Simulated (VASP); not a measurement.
# SrIr2 (Fd-3m) in VASP: single point with r2SCAN+rVV10

Aim: the single point of SrIr2 with r2SCAN+rVV10.

Everything below comes from runs of VASP 6.6.1. Logs are shortened: lines on timing, memory, paths and dates and some standing lists are left out, and cuts for length are marked.

### 1 The cell of the first run

It takes space group Fd-3m (No. 227, cubic). Conventional cell: a = 7.666 Å, b = 7.666 Å, c = 7.666 Å, α = 90.00°, β = 90.00°, γ = 90.00°. Sr (site symmetry -43m) has 12 Ir at 3.18 Å and 4 Sr at 3.32 Å within 4.2 Å. Ir (site symmetry -3m) has 6 Ir at 2.71 Å and 6 Sr at 3.18 Å within 3.6 Å.

### 2 Single point, r2SCAN+rVV10

Contents of POSCAR:

```
SrIr2
1.0
    0.0000000000      3.8330204384      3.8330204384
    3.8330204384      0.0000000000      3.8330204384
    3.8330204384      3.8330204384      0.0000000000
Sr Ir
2 4
Direct
    0.0000000000      0.0000000000      0.0000000000
    0.2500000000      0.2500000000      0.2500000000
    0.6250000000      0.6250000000      0.6250000000
    0.1250000000      0.6250000000      0.6250000000
    0.6250000000      0.6250000000      0.1250000000
    0.6250000000      0.1250000000      0.6250000000
```

Contents of INCAR.step1:

```
SYSTEM = SrIr2
PREC     = Accurate       ! precision mode
ENCUT    = 520            ! plane-wave cutoff, eV
ISMEAR   = 0              ! smearing method
SIGMA    = 0.1            ! smearing width, eV
LREAL    = .FALSE.        ! projectors in reciprocal space
LASPH    = .TRUE.         ! aspherical terms in the spheres
NELM     = 100            ! most SCF steps
NBANDS   = 37             ! bands
GGA      = PE             ! functional
ALGO     = Normal         ! electronic algorithm
EDIFF    = 1E-4           ! SCF threshold, eV
LWAVE    = .TRUE.         ! write WAVECAR
LCHARG   = .FALSE.        ! write CHGCAR
```

Contents of INCAR.step2:

```
SYSTEM = SrIr2
PREC     = Accurate       ! precision mode
ENCUT    = 520            ! plane-wave cutoff, eV
EDIFF    = 1E-7           ! SCF threshold, eV
ISMEAR   = 0              ! smearing method
SIGMA    = 0.1            ! smearing width, eV
LREAL    = .FALSE.        ! projectors in reciprocal space
LASPH    = .TRUE.         ! aspherical terms in the spheres
NELM     = 100            ! most SCF steps
ALGO     = Normal         ! electronic algorithm
ISIF     = 2              ! what is computed and relaxed
LWAVE    = .FALSE.        ! write WAVECAR
LCHARG   = .FALSE.        ! write CHGCAR
METAGGA  = R2SCAN         ! meta-GGA
LMIXTAU  = .TRUE.       
LUSE_VDW = .TRUE.       
IVDW_NL  = 2            
BPARAM   = 11.95        
CPARAM   = 0.0093       
NBANDS   = 37             ! bands
ISTART   = 1
```

Contents of KPOINTS:

```
Automatic mesh
0
G
  8 8 8
  0 0 0
```

Potentials or basis: VASP PAW PBE potentials, release 64 (Sr_sv, Ir).

Launch:

```
$ cat potpaw_PBE.64/Sr_sv/POTCAR potpaw_PBE.64/Ir/POTCAR > POTCAR
$ cp INCAR.step1 INCAR
$ mpirun -np 1 vasp_std > vasp.out
$ cp INCAR.step2 INCAR
$ mpirun -np 1 vasp_std > vasp.out
```

OUTCAR:

```text
SYSTEM = SrIr2
   PREC = Accurate
   ENCUT = 520
   EDIFF = 1E-7
   ISMEAR = 0
   LREAL = .FALSE.
   LASPH = .TRUE.
   NELM = 100
   ISIF = 2
   METAGGA = R2SCAN
   IVDW_NL = 2
   BPARAM = 11.95
   ISTART = 1

 ion  position               nearest neighbor table
   1  0.000  0.000  0.000-   5 3.18   6 3.18   4 3.18   5 3.18   4 3.18   6 3.18   3 3.18   3 3.18
                             3 3.18   4 3.18   5 3.18   6 3.18   2 3.32   2 3.32   2 3.32   2 3.32
   2  0.250  0.250  0.250-   4 3.18   6 3.18   4 3.18   5 3.18   5 3.18   6 3.18   3 3.18   6 3.18
                             3 3.18   3 3.18   4 3.18   5 3.18   1 3.32   1 3.32   1 3.32   1 3.32
   3  0.625  0.625  0.625-   4 2.71   5 2.71   6 2.71   5 2.71   6 2.71   4 2.71   1 3.18   2 3.18
                             1 3.18   2 3.18   1 3.18   2 3.18
   4  0.125  0.625  0.625-   3 2.71   5 2.71   6 2.71   3 2.71   5 2.71   6 2.71   2 3.18   1 3.18
                             2 3.18   1 3.18   1 3.18   2 3.18
   5  0.625  0.625  0.125-   3 2.71   3 2.71   4 2.71   6 2.71   6 2.71   4 2.71   1 3.18   2 3.18
                             1 3.18   2 3.18   1 3.18   2 3.18
   6  0.625  0.125  0.625-   3 2.71   5 2.71   3 2.71   4 2.71   5 2.71   4 2.71   1 3.18   2 3.18
                             1 3.18   2 3.18   1 3.18   2 3.18

  LATTYP: Found a face centered cubic cell.
 ALAT       =     7.6660408768

  Lattice vectors:

 A1 = (   0.0000000000,   3.8330204384,   3.8330204384)
 A2 = (   3.8330204384,   0.0000000000,   3.8330204384)
 A3 = (   3.8330204384,   3.8330204384,   0.0000000000)

Analysis of symmetry for initial positions (statically):
=====================================================================
 Subroutine PRICEL returns:
 Original cell was already a primitive cell.

 Routine SETGRP: Setting up the symmetry group for a
 face centered cubic supercell.

 Subroutine GETGRP returns: Found 48 space group operations
 (whereof 24 operations were pure point group operations)
 out of a pool of 48 trial point group operations.

The static configuration has the point symmetry T_d .
 The point group associated with its full space group is O_h .

Analysis of symmetry for dynamics (positions and initial velocities):
=====================================================================
 Subroutine PRICEL returns:
 Original cell was already a primitive cell.

 Routine SETGRP: Setting up the symmetry group for a
 face centered cubic supercell.

 Subroutine GETGRP returns: Found 48 space group operations
 (whereof 24 operations were pure point group operations)
 out of a pool of 48 trial point group operations.

The dynamic configuration has the point symmetry T_d .
 The point group associated with its full space group is O_h .

 Subroutine INISYM returns: Found 48 space group operations
 (whereof 24 operations are pure point group operations),
 and found     1 'primitive' translations

----------------------------------------------------------------------------------------

                                     Primitive cell

  volume of cell :     112.6298

  direct lattice vectors                    reciprocal lattice vectors
     0.000000000  3.833020438  3.833020438    -0.130445430  0.130445430  0.130445430
     3.833020438  0.000000000  3.833020438     0.130445430 -0.130445430  0.130445430
     3.833020438  3.833020438  0.000000000     0.130445430  0.130445430 -0.130445430

  length of vectors
     5.420709489  5.420709489  5.420709489     0.225938113  0.225938113  0.225938113

  position of ions in fractional coordinates (direct lattice)
     0.000000000  0.000000000  0.000000000
     0.250000000  0.250000000  0.250000000
     0.625000000  0.625000000  0.625000000
     0.125000000  0.625000000  0.625000000
     0.625000000  0.625000000  0.125000000
     0.625000000  0.125000000  0.625000000

  ion indices of the primitive-cell ions
   primitive index   ion index
                 1           1
                 2           2
                 3           3
                 4           4
                 5           5
                 6           6

----------------------------------------------------------------------------------------

 KPOINTS: Automatic mesh

Automatic generation of k-mesh.
 Grid dimensions read from file:
 generate k-points for:    8    8    8

 Generating k-lattice:

  Cartesian coordinates                     Fractional coordinates (reciprocal lattice)
    -0.016305679  0.016305679  0.016305679     0.125000000  0.000000000  0.000000000
     0.016305679 -0.016305679  0.016305679     0.000000000  0.125000000  0.000000000
     0.016305679  0.016305679 -0.016305679     0.000000000  0.000000000  0.125000000

  Length of vectors
     0.028242264  0.028242264  0.028242264

  Shift w.r.t. Gamma in fractional coordinates (k-lattice)
     0.000000000  0.000000000  0.000000000

 Subroutine IBZKPT returns following result:
 ===========================================

 Found     29 irreducible k-points:

 Following reciprocal coordinates:
            Coordinates               Weight
  0.000000  0.000000  0.000000      1.000000
  0.125000  0.000000  0.000000      8.000000
  0.250000  0.000000  0.000000      8.000000
  0.375000  0.000000  0.000000      8.000000
  0.500000  0.000000  0.000000      4.000000
  0.125000  0.125000  0.000000      6.000000
[... 16 lines left out ...]
  0.500000  0.250000  0.125000     48.000000
 -0.375000  0.250000  0.125000     24.000000
 [... further k-points ...]
   k-points           NKPTS =     29   k-points in BZ     NKDIM =     29   number of bands    NBANDS=     37
   number of dos      NEDOS =    301   number of ions     NIONS =      6
   total plane-waves  NPLWV =  64000
   dimension x,y,z NGX =    40 NGY =   40 NGZ =   40
   dimension x,y,z NGXF=    80 NGYF=   80 NGZF=   80
   ions per type =               2   4
   NGX,Y,Z   is equivalent  to a cutoff of  12.27, 12.27, 12.27 a.u.
   NGXF,Y,Z  is equivalent  to a cutoff of  24.53, 24.53, 24.53 a.u.
 SYSTEM =  SrIr2
   PREC   = accura    normal or accurate (medium, high low for compatibility)
   ISTART =      1    job   : 0-new  1-cont  2-samecut
   ICHARG =      0    charge: 1-file 2-atom 10-const
   ISPIN  =      1    spin polarized calculation?
   LNONCOLLINEAR =      F non collinear calculations
   LSORBIT =      F    spin-orbit coupling
   LASPH  =      T    aspherical Exc in radial PAW
   ENCUT  =  520.0 eV  38.22 Ry    6.18 a.u.  10.08 10.08 10.08*2*pi/ulx,y,z
   NELM   =    100;   NELMIN=  2; NELMDL=  0     # of ELM steps
   EDIFF  = 0.1E-06   stopping-criterion for ELM
   LREAL  =      F    real-space projection
   EDIFFG = 0.1E-05   stopping-criterion for IOM
   NSW    =      0    number of steps for IOM
   IBRION =     -1    ionic relax: 0-MD 1-quasi-New 2-CG
   NFREE  =      0    steps in history (QN), initial steepest desc. (CG)
   ISIF   =      2    stress and relaxation
   ISYM   =      2    0-nonsym 1-usesym 2-fastsym
   POTIM  = 0.5000    time-step for ionic-motion
   TEBEG  =    0.0;   TEEND  =   0.0 temperature during run
   PSTRESS=    0.0 pullay stress
   NELECT =      56.0000    total number of electrons
   NUPDOWN=      -1.0000    fix difference up-down
   EMIN   =  10.00;   EMAX   =-10.00  energy-range for DOS
   EFERMI =   0.00;   METHOD = LEGACY
   ISMEAR =     0;   SIGMA  =   0.10  broadening in eV -4-tet -1-fermi 0-gaus
   EFERMI_NEDOS =   21; number of points for ismear=-14 and -15
   IALGO  =     38    algorithm
   IMIX   =      4    mixing-type and parameters
     AMIX     =   0.40;   BMIX     =  1.00
     AMIX_MAG =   1.60;   BMIX_MAG =  1.00
  volume/ion in A,a.u.               =      18.77       126.68
  Fermi-wavevector in a.u.,A,eV,Ry     =   1.296939  2.450860 22.885707  1.682052
  Thomas-Fermi vector in A             =   2.428364
   LORBIT       =      0    0 simple, 1 ext, 2 COOP (PROOUT), +10 PAW based schemes
   METAGGA = R2SCAN    functional components
   LHFCALC =     F    Hartree Fock is set to
   AEXX    =    0.0000 exact exchange contribution
   IVDW_NL    =     2    kernel type
   BPARAM     =11.9500
   IVDW    =     0    specifies the selected vdW correction
   LEPSILON=     F    determine dielectric tensor
   LRPA    =     F    only Hartree local field effects (RPA)
 non-spin polarized calculation
 Gauss-broadening in eV      SIGMA  =   0.10
  energy-cutoff  :      520.00
  volume of cell :      112.63
 maximum number of plane-waves:      3071
   NGX = 21   NGY = 21   NGZ = 21

 number of electron      56.0000003 magnetization

 Free energy of the ion-electron system (eV)
  ---------------------------------------------------
  ext. energy  EPLUGINS =         0.00000000
  ---------------------------------------------------
  free energy    TOTEN  =      -240.62723172 eV

  energy without entropy =     -240.59563858  energy(sigma->0) =     -240.61143515

 E-fermi :   6.0816     XC(G=0): -12.8450

 val. band max:        6.0660151634   @ k =  -0.3750   0.3750   0.0000
 cond. band min:       6.0901893961   @ k =   0.5000   0.0000   0.0000
 fundamental gap:      0.0241742327
 Fermi energy:         6.0815562667

 k-point     1 :       0.0000    0.0000    0.0000
  band No.  band energies     occupation
      1     -29.4123      2.00000
      2     -29.1914      2.00000
      3     -11.1966      2.00000
      4     -11.1966      2.00000
      5     -11.1966      2.00000
      6     -10.6501      2.00000
[... 29 lines left out ...]
     36      11.0870      0.00000
     37      11.0870      0.00000

 k-point     2 :       0.1250    0.0000    0.0000
  band No.  band energies     occupation
      1     -29.4058      2.00000
      2     -29.1978      2.00000
      3     -11.2030      2.00000
      4     -11.2030      2.00000
      5     -11.1917      2.00000
      6     -10.6663      2.00000
[... 29 lines left out ...]
     36      10.9554      0.00000
     37      10.9554      0.00000
[... 838 lines left out ...]
     36      10.4855      0.00000
     37      10.7061      0.00000

 k-point    24 :      -0.3750    0.2500    0.1250
  band No.  band energies     occupation
      1     -29.3391      2.00000
      2     -29.2633      2.00000
      3     -11.3547      2.00000
      4     -11.2686      2.00000
      5     -11.0847      2.00000
      6     -10.7725      2.00000
[... 29 lines left out ...]
     36      10.4756      0.00000
     37      11.3099      0.00000

 [... further k-points ...]

------------------------ aborting loop because EDIFF is reached ----------------------------------------

  FORCE on cell =-STRESS in cart. coord.  units (eV):
  Direction    XX          YY          ZZ          XY          YZ          ZX
  --------------------------------------------------------------------------------------
  -------------------------------------------------------------------------------------
  Total        1.0945968      1.0945968      1.0945968      0.0000000      0.0000000      0.0000000
  in kB       15.5708149     15.5708149     15.5708149      0.0000000      0.0000000      0.0000000
  external PRESSURE =      15.5708149 kB  Pullay stress =       0.0000000 kB

 VOLUME and BASIS-vectors are now :
 -----------------------------------------------------------------------------
  energy-cutoff  :      520.00
  volume of cell :      112.63
      direct lattice vectors                 reciprocal lattice vectors
     0.000000000  3.833020438  3.833020438    -0.130445430  0.130445430  0.130445430
     3.833020438  0.000000000  3.833020438     0.130445430 -0.130445430  0.130445430
     3.833020438  3.833020438  0.000000000     0.130445430  0.130445430 -0.130445430

 POSITION                                       TOTAL-FORCE (eV/Angst)
 -----------------------------------------------------------------------------------
      0.00000      0.00000      0.00000        -0.000000      0.000000      0.000000
      1.91651      1.91651      1.91651         0.000000     -0.000000     -0.000000
      4.79128      4.79128      4.79128        -0.000000      0.000000     -0.000000
      4.79128      2.87477      2.87477        -0.000000      0.000000     -0.000000
      2.87477      2.87477      4.79128        -0.000000      0.000000     -0.000000
      2.87477      4.79128      2.87477        -0.000000      0.000000     -0.000000
 -----------------------------------------------------------------------------------
    total drift:                                0.000000      0.000000      0.000000

  FREE ENERGIE OF THE ION-ELECTRON SYSTEM (eV)
  ---------------------------------------------------
  free  energy   TOTEN  =      -240.6272317228 eV

  energy  without entropy=     -240.5956385772  energy(sigma->0) =     -240.61143515
```

Wall time 9.2 min (1 thread of Intel Xeon Platinum 8259CL at 2.50GHz (Skylake/Cascade Lake), shared host); peak memory 0.55 GiB.

Results:

| Item | Value |
| --- | --- |
| Free energy | -240.6272 eV |
| Pressure | 1.6 GPa |
| Band gap on the k mesh | zero (bands 28 and 29 overlap by 1.15 eV) |

Levels at points of the mesh, in eV from the Fermi level:
```csv
k point,band 26,band 27,band 28,band 29,band 30,band 31
"(0.00, 0.00, 0.00)",-0.22,0.96,0.96,1.29,1.45,1.45
"(0.50, 0.00, 0.00)",-0.48,-0.45,0.01,0.01,2.02,2.45
"(0.50, 0.50, 0.00)",-1.74,-0.34,-0.34,-0.18,-0.18,2.09
```

Caveat: the PAW data sets were made with another functional, which shifts forces and pressure a little; spin-orbit coupling is left out, which moves the levels of the heavy elements.
